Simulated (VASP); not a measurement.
TiMoC2, 4 atoms in the cell. The structure is tetragonal, space group P4/mmm (No. 123). The conventional cell has a = 2.978 Å, b = 2.978 Å, c = 4.449 Å, α = 90.00°, β = 90.00°, γ = 90.00°. Ti (site symmetry 4/mmm) has 6 C at 2.11 to 2.22 Å as nearest neighbours. Mo (site symmetry 4/mmm) has 6 C at 2.11 to 2.22 Å as nearest neighbours. Around C (site symmetry 4/mmm) lie 4 Mo at 2.11 Å and 2 Ti at 2.22 Å. C (site symmetry 4/mmm) has 4 Ti at 2.11 Å and 2 Mo at 2.22 Å as nearest neighbours. The cell comes from a database or a generator and needn't be the stable form of this composition. The cell isn't the ideal one: Hf replaced by Ti, lengths x 0.981, strained and moved within the space group.

```yaml
Program: VASP 6.6.1
Task: single point
Functional: PBE
Potentials_or_basis: VASP PAW PBE potentials, release 64 (Ti_sv, Mo_sv, C)
Cutoff: 520 eV
k_mesh: 6 × 6 × 4
Occupations: gaussian, width 0.1 eV
Spin: no spin polarisation
Dipole_correction: no
Further_INCAR_settings: ALGO = Normal; EDIFF = 1e-07; NBANDS = 25
```

Potentials or basis: VASP PAW PBE potentials, release 64 (Ti_sv, Mo_sv, C).

The run is started by

```bash
$ cat potpaw_PBE.64/Ti_sv/POTCAR potpaw_PBE.64/Mo_sv/POTCAR potpaw_PBE.64/C/POTCAR > POTCAR
$ mpirun -np 1 vasp_std > vasp.out
```

Hardware: 1 thread of AMD EPYC 9R45 (Zen 5), with other jobs on the host.

How long does it take, and how much memory?

It took 22 s on 1 thread of AMD EPYC 9R45 (Zen 5), with other jobs on the host, peak memory 0.14 GiB. Counts: scf iterations 15, k points 30.
